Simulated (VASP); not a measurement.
# LuBPd3 (Pm-3m) in VASP: further runs

The runs below take LuBPd3 through single point, with PBEsol.

Program: VASP 6.6.1. These are calculated values, not measurements. Logs are shortened: lines on timing, memory, paths and dates and some standing lists are left out, and cuts for length are marked.

**1. The structure**

It takes space group Pm-3m (No. 221, cubic). Conventional cell: a = 4.021 Å, b = 4.021 Å, c = 4.021 Å, α = 90.00°, β = 90.00°, γ = 90.00°. Around Lu (site symmetry m-3m) lie 12 Pd at 2.84 Å. B (site symmetry m-3m) is surrounded by 6 Pd at 2.01 Å. Pd (site symmetry 4/mmm) is surrounded by 2 B at 2.01 Å.

**2. Single point, PBEsol**

File INCAR:

```
  PREC = Accurate
  ENCUT = 520
  EDIFF = 1E-6
  ISMEAR = -1
  SIGMA = 0.1
  LREAL = F
  LASPH = T
  NELM = 100
  ALGO = Normal
  ISIF = 2
  LWAVE = F
  LCHARG = T
  GGA = PS
  LELF = T
  LVHAR = T
  NBANDS = 37
```

File KPOINTS:

```
regular mesh
0
Gamma
  6 6 6
```

File POSCAR:

```
LuBPd3
1.0
    4.0206645715      0.0000000000      0.0000000000
    0.0000000000      4.0206645715      0.0000000000
    0.0000000000      0.0000000000      4.0206645715
Lu B Pd
1 1 3
Direct
    0.0000000000      0.0000000000      0.0000000000
    0.5000000000      0.5000000000      0.5000000000
    0.0000000000      0.5000000000      0.5000000000
    0.5000000000      0.0000000000      0.5000000000
    0.5000000000      0.5000000000      0.0000000000
```

Potentials or basis: VASP PAW PBE potentials, release 64 (Lu, B, Pd).

Launch:

```
$ cat potpaw_PBE.64/Lu/POTCAR potpaw_PBE.64/B/POTCAR potpaw_PBE.64/Pd/POTCAR > POTCAR
$ mpirun -np 1 vasp_std > vasp.out
```

OUTCAR:

```text
PREC = Accurate
   ENCUT = 520
   EDIFF = 1E-6
   ISMEAR = -1
   LREAL = F
   LASPH = T
   NELM = 100
   ISIF = 2
   GGA = PS

 ion  position               nearest neighbor table
   1  0.000  0.000  0.000-   3 2.84   4 2.84   5 2.84   3 2.84   4 2.84   3 2.84   5 2.84   3 2.84
                             4 2.84   5 2.84   4 2.84   5 2.84
   2  0.500  0.500  0.500-   3 2.01   4 2.01   5 2.01   5 2.01   4 2.01   3 2.01
   3  0.000  0.500  0.500-   2 2.01   2 2.01   4 2.84   5 2.84   1 2.84   5 2.84   1 2.84   4 2.84
                             1 2.84   1 2.84   4 2.84   5 2.84   5 2.84   4 2.84
   4  0.500  0.000  0.500-   2 2.01   2 2.01   3 2.84   5 2.84   1 2.84   5 2.84   1 2.84   3 2.84
                             5 2.84   5 2.84   1 2.84   3 2.84   1 2.84   3 2.84
   5  0.500  0.500  0.000-   2 2.01   2 2.01   3 2.84   4 2.84   1 2.84   3 2.84   4 2.84   1 2.84
                             4 2.84   4 2.84   1 2.84   3 2.84   3 2.84   1 2.84

  LATTYP: Found a simple cubic cell.
 ALAT       =     4.0206645715

  Lattice vectors:

 A1 = (   4.0206645715,   0.0000000000,   0.0000000000)
 A2 = (   0.0000000000,   4.0206645715,   0.0000000000)
 A3 = (   0.0000000000,   0.0000000000,   4.0206645715)

Analysis of symmetry for initial positions (statically):
=====================================================================
 Subroutine PRICEL returns:
 Original cell was already a primitive cell.

 Routine SETGRP: Setting up the symmetry group for a
 simple cubic supercell.

 Subroutine GETGRP returns: Found 48 space group operations
 (whereof 48 operations were pure point group operations)
 out of a pool of 48 trial point group operations.

The static configuration has the point symmetry O_h .

Analysis of symmetry for dynamics (positions and initial velocities):
=====================================================================
 Subroutine PRICEL returns:
 Original cell was already a primitive cell.

 Routine SETGRP: Setting up the symmetry group for a
 simple cubic supercell.

 Subroutine GETGRP returns: Found 48 space group operations
 (whereof 48 operations were pure point group operations)
 out of a pool of 48 trial point group operations.

The dynamic configuration has the point symmetry O_h .

 Subroutine INISYM returns: Found 48 space group operations
 (whereof 48 operations are pure point group operations),
 and found     1 'primitive' translations

----------------------------------------------------------------------------------------

                                     Primitive cell

  volume of cell :      64.9970

  direct lattice vectors                    reciprocal lattice vectors
     4.020664572  0.000000000  0.000000000     0.248715102  0.000000000  0.000000000
     0.000000000  4.020664572  0.000000000     0.000000000  0.248715102  0.000000000
     0.000000000  0.000000000  4.020664572     0.000000000  0.000000000  0.248715102

  length of vectors
     4.020664572  4.020664572  4.020664572     0.248715102  0.248715102  0.248715102

  position of ions in fractional coordinates (direct lattice)
     0.000000000  0.000000000  0.000000000
     0.500000000  0.500000000  0.500000000
     0.000000000  0.500000000  0.500000000
     0.500000000  0.000000000  0.500000000
     0.500000000  0.500000000  0.000000000

  ion indices of the primitive-cell ions
   primitive index   ion index
                 1           1
                 2           2
                 3           3
                 4           4
                 5           5

----------------------------------------------------------------------------------------

 KPOINTS: regular mesh

Automatic generation of k-mesh.
 Grid dimensions read from file:
 generate k-points for:    6    6    6

 Generating k-lattice:

  Cartesian coordinates                     Fractional coordinates (reciprocal lattice)
     0.041452517  0.000000000  0.000000000     0.166666667  0.000000000  0.000000000
     0.000000000  0.041452517  0.000000000     0.000000000  0.166666667  0.000000000
     0.000000000  0.000000000  0.041452517     0.000000000  0.000000000  0.166666667

  Length of vectors
     0.041452517  0.041452517  0.041452517

  Shift w.r.t. Gamma in fractional coordinates (k-lattice)
     0.000000000  0.000000000  0.000000000

 Subroutine IBZKPT returns following result:
 ===========================================

 Found     20 irreducible k-points:

 Following reciprocal coordinates:
            Coordinates               Weight
  0.000000  0.000000  0.000000      1.000000
  0.166667  0.000000  0.000000      6.000000
  0.333333  0.000000  0.000000      6.000000
  0.500000  0.000000  0.000000      3.000000
  0.166667  0.166667  0.000000     12.000000
  0.333333  0.166667  0.000000     24.000000
[... 12 lines left out ...]
  0.500000  0.500000  0.333333      6.000000
  0.500000  0.500000  0.500000      1.000000
   k-points           NKPTS =     20   k-points in BZ     NKDIM =     20   number of bands    NBANDS=     37
   number of dos      NEDOS =    301   number of ions     NIONS =      5
   total plane-waves  NPLWV =  27000
   dimension x,y,z NGX =    30 NGY =   30 NGZ =   30
   dimension x,y,z NGXF=    60 NGYF=   60 NGZF=   60
   ions per type =               1   1   3
   NGX,Y,Z   is equivalent  to a cutoff of  12.40, 12.40, 12.40 a.u.
   NGXF,Y,Z  is equivalent  to a cutoff of  24.81, 24.81, 24.81 a.u.
 SYSTEM =  unknown system
   PREC   = accura    normal or accurate (medium, high low for compatibility)
   ISTART =      0    job   : 0-new  1-cont  2-samecut
   ICHARG =      2    charge: 1-file 2-atom 10-const
   ISPIN  =      1    spin polarized calculation?
   LNONCOLLINEAR =      F non collinear calculations
   LSORBIT =      F    spin-orbit coupling
   LASPH  =      T    aspherical Exc in radial PAW
   ENCUT  =  520.0 eV  38.22 Ry    6.18 a.u.   7.48  7.48  7.48*2*pi/ulx,y,z
   NELM   =    100;   NELMIN=  2; NELMDL= -5     # of ELM steps
   EDIFF  = 0.1E-05   stopping-criterion for ELM
   LREAL  =      F    real-space projection
   EDIFFG = 0.1E-04   stopping-criterion for IOM
   NSW    =      0    number of steps for IOM
   IBRION =     -1    ionic relax: 0-MD 1-quasi-New 2-CG
   NFREE  =      0    steps in history (QN), initial steepest desc. (CG)
   ISIF   =      2    stress and relaxation
   ISYM   =      2    0-nonsym 1-usesym 2-fastsym
   POTIM  = 0.5000    time-step for ionic-motion
   TEBEG  =    0.0;   TEEND  =   0.0 temperature during run
   PSTRESS=    0.0 pullay stress
   NELECT =      58.0000    total number of electrons
   NUPDOWN=      -1.0000    fix difference up-down
   EMIN   =  10.00;   EMAX   =-10.00  energy-range for DOS
   EFERMI =   0.00;   METHOD = LEGACY
   ISMEAR =    -1;   SIGMA  =   0.10  broadening in eV -4-tet -1-fermi 0-gaus
   EFERMI_NEDOS =   21; number of points for ismear=-14 and -15
   IALGO  =     38    algorithm
   IMIX   =      4    mixing-type and parameters
     AMIX     =   0.40;   BMIX     =  1.00
     AMIX_MAG =   1.60;   BMIX_MAG =  1.00
  volume/ion in A,a.u.               =      13.00        87.72
  Fermi-wavevector in a.u.,A,eV,Ry     =   1.576109  2.978415 33.798510  2.484120
  Thomas-Fermi vector in A             =   2.676992
   LORBIT       =      0    0 simple, 1 ext, 2 COOP (PROOUT), +10 PAW based schemes
   GGA     = PS    functional components
   LHFCALC =     F    Hartree Fock is set to
   AEXX    =    0.0000 exact exchange contribution
   IVDW    =     0    specifies the selected vdW correction
   LEPSILON=     F    determine dielectric tensor
   LRPA    =     F    only Hartree local field effects (RPA)
 non-spin polarized calculation
  energy-cutoff  :      520.00
  volume of cell :       65.00
 maximum number of plane-waves:      1775
 NGX is ok and might be reduce to    30
   NGX = 15   NGY = 15   NGZ = 15

 number of electron      57.9999989 magnetization

 Free energy of the ion-electron system (eV)
  ---------------------------------------------------
  ext. energy  EPLUGINS =         0.00000000
  ---------------------------------------------------
  free energy    TOTEN  =       -32.04665728 eV

  energy without entropy =      -31.95747969  energy(sigma->0) =      -32.00206848

 E-fermi :  10.0747     XC(G=0): -13.5960

 val. band max:       10.0030676339   @ k =   0.5000   0.5000   0.5000
 cond. band min:      10.0884038308   @ k =   0.3333   0.3333   0.3333
 fundamental gap:      0.0853361969
 Fermi energy:        10.0746770528

 k-point     1 :       0.0000    0.0000    0.0000
  band No.  band energies     occupation
      1     -46.3347      2.00000
      2     -17.0723      2.00000
      3     -17.0723      2.00000
      4     -17.0723      2.00000
      5      -2.0289      2.00000
      6       2.3514      2.00000
[... 29 lines left out ...]
     36      16.8235      0.00000
     37      16.8236      0.00000

 k-point     2 :       0.1667    0.0000    0.0000
  band No.  band energies     occupation
      1     -46.3342      2.00000
      2     -17.0954      2.00000
      3     -17.0747      2.00000
      4     -17.0747      2.00000
      5      -1.7950      2.00000
      6       2.6262      2.00000
[... 29 lines left out ...]
     36      16.0883      0.00000
     37      17.4553      0.00000

 k-point     3 :       0.3333    0.0000    0.0000
  band No.  band energies     occupation
      1     -46.3332      2.00000
      2     -17.1411      2.00000
      3     -17.0795      2.00000
      4     -17.0795      2.00000
      5      -1.2058      2.00000
      6       3.2357      2.00000
[... 29 lines left out ...]
     36      15.9216      0.00000
     37      16.8375      0.00000

 k-point     4 :       0.5000    0.0000    0.0000
  band No.  band energies     occupation
      1     -46.3327      2.00000
      2     -17.1638      2.00000
      3     -17.0819      2.00000
      4     -17.0819      2.00000
      5      -0.7947      2.00000
      6       2.8830      2.00000
[... 29 lines left out ...]
     36      16.4069      0.00000
     37      16.5377      0.00000
[... 523 lines left out ...]
      1     -46.3316      2.00000
      2     -17.1325      2.00000
      3     -17.1227      2.00000
      4     -17.1121      2.00000
      5       0.6865      2.00000
      6       1.7685      2.00000
[... 29 lines left out ...]
     36      16.2158      0.00000
     37      16.7718      0.00000

 k-point    19 :       0.5000    0.5000    0.3333
  band No.  band energies     occupation
      1     -46.3315      2.00000
      2     -17.1272      2.00000
      3     -17.1272      2.00000
      4     -17.1139      2.00000
      5       1.1529      2.00000
      6       1.6160      2.00000
[... 29 lines left out ...]
     36      16.7607      0.00000
     37      17.2448      0.00000

 k-point    20 :       0.5000    0.5000    0.5000
  band No.  band energies     occupation
      1     -46.3315      2.00000
      2     -17.1218      2.00000
      3     -17.1218      2.00000
      4     -17.1218      2.00000
      5       1.4562      2.00000
      6       1.4562      2.00000
[... 29 lines left out ...]
     36      17.2661      0.00000
     37      17.2674      0.00000

------------------------ aborting loop because EDIFF is reached ----------------------------------------

  FORCE on cell =-STRESS in cart. coord.  units (eV):
  Direction    XX          YY          ZZ          XY          YZ          ZX
  --------------------------------------------------------------------------------------
  -------------------------------------------------------------------------------------
  Total       14.6294118     14.6294118     14.6294118      0.0000000      0.0000000      0.0000000
  in kB      360.6151090    360.6151090    360.6151090      0.0000000      0.0000000      0.0000000
  external PRESSURE =     360.6151090 kB  Pullay stress =       0.0000000 kB

 VOLUME and BASIS-vectors are now :
 -----------------------------------------------------------------------------
  energy-cutoff  :      520.00
  volume of cell :       65.00
      direct lattice vectors                 reciprocal lattice vectors
     4.020664572  0.000000000  0.000000000     0.248715102  0.000000000  0.000000000
     0.000000000  4.020664572  0.000000000     0.000000000  0.248715102  0.000000000
     0.000000000  0.000000000  4.020664572     0.000000000  0.000000000  0.248715102

 POSITION                                       TOTAL-FORCE (eV/Angst)
 -----------------------------------------------------------------------------------
      0.00000      0.00000      0.00000         0.000000      0.000000      0.000000
      2.01033      2.01033      2.01033         0.000000      0.000000      0.000000
      0.00000      2.01033      2.01033         0.000000      0.000000      0.000000
      2.01033      0.00000      2.01033         0.000000      0.000000      0.000000
      2.01033      2.01033      0.00000         0.000000      0.000000      0.000000
 -----------------------------------------------------------------------------------
    total drift:                                0.000000      0.000000     -0.000000

  FREE ENERGIE OF THE ION-ELECTRON SYSTEM (eV)
  ---------------------------------------------------
  free  energy   TOTEN  =       -32.0466572796 eV

  energy  without entropy=      -31.9574796902  energy(sigma->0) =      -32.00206848
```

Wall time 66 s (1 thread of Intel Xeon Platinum 8259CL at 2.50GHz (Skylake/Cascade Lake), shared host); peak memory 0.2 GiB.

What came out:

* Free energy: -32.0467 eV
* Pressure: 36.1 GPa
* Band gap on the k mesh: none (metal or under the smearing width)

Levels at points of the mesh, in eV from the Fermi level:
```tsv
k point	band 26	band 27	band 28	band 29	band 30	band 31	band 32	band 33
(0.00, 0.00, 0.00)	-2.11	-1.97	-1.91	-1.91	-1.91	2.42	2.42	5.34
(0.50, 0.00, 0.00)	-3.36	-2.95	-1.91	0.33	0.33	1.91	2.88	2.88
(0.50, 0.50, 0.00)	-3.36	-3.01	-2.38	-0.34	-0.34	2.05	2.05	2.85
(0.50, 0.50, 0.50)	-2.10	-2.10	-0.07	-0.07	-0.07	0.58	0.58	0.58
```

Caveat: the pressure on the cell as given is tens of GPa; the PAW data sets were made with another functional, which shifts forces and pressure a little. Spin-orbit coupling is left out, which matters for the levels of Lu.

**3. Single point, PBEsol**

This run uses another cell than the first one, of 13.41 Å³/atom, 1.032 times its volume.

File INCAR:

```
SYSTEM = LuBPd3
ALGO = Normal
EDIFF = 1E-6
ENCUT = 520
GGA = PS
ISIF = 2
ISMEAR = -1
LASPH = .TRUE.
LCHARG = .FALSE.
LREAL = .FALSE.
LWAVE = .FALSE.
NBANDS = 37
NELM = 60
PREC = Accurate
SIGMA = 0.1
```

File KPOINTS:

```
k-points
0
G
  6 6 6
  0 0 0
```

POSCAR, as its differences from that of step 2:

```diff
@@ -2,5 +2,5 @@
 1.0
-    4.0206645715      0.0000000000      0.0000000000
-    0.0000000000      4.0206645715      0.0000000000
-    0.0000000000      0.0000000000      4.0206645715
+    4.0625495085      0.0000000000      0.0000000000
+    0.0000000000      4.0625495085      0.0000000000
+    0.0000000000      0.0000000000      4.0625495085
 Lu B Pd
```

Potentials or basis: VASP PAW PBE potentials, release 64 (Lu, B, Pd).

Launch:

```
$ cat potpaw_PBE.64/Lu/POTCAR potpaw_PBE.64/B/POTCAR potpaw_PBE.64/Pd/POTCAR > POTCAR
$ mpirun -np 1 vasp_std > vasp.out
```

Run time: 62 s. Hardware: 1 thread of Intel Xeon Platinum 8259CL at 2.50GHz (Skylake/Cascade Lake), shared host; peak memory 0.21 GiB.

It converged, with:

| Quantity | Value |
| --- | --- |
| Free energy | -32.4484 eV |
| Pressure | 26.6 GPa |
| Band gap on the k mesh | none (metal or under the smearing width) |

Levels at points of the mesh, in eV from the Fermi level:
| k point | band 26 | band 27 | band 28 | band 29 | band 30 | band 31 | band 32 | band 33 |
| --- | --- | --- | --- | --- | --- | --- | --- | --- |
| (0.00, 0.00, 0.00) | -2.01 | -1.91 | -1.86 | -1.86 | -1.86 | 2.36 | 2.36 | 5.21 |
| (0.50, 0.00, 0.00) | -3.25 | -2.84 | -1.86 | 0.35 | 0.35 | 1.90 | 2.89 | 2.89 |
| (0.50, 0.50, 0.00) | -3.23 | -2.92 | -2.25 | -0.36 | -0.36 | 2.06 | 2.06 | 2.78 |
| (0.50, 0.50, 0.50) | -2.04 | -2.04 | -0.05 | -0.05 | -0.05 | 0.55 | 0.55 | 0.55 |

Caveat: so large a pressure means that the cell lies far from this level's equilibrium, or that cutoff or potentials fall short; the potentials were made for another functional, which shifts forces and pressure.
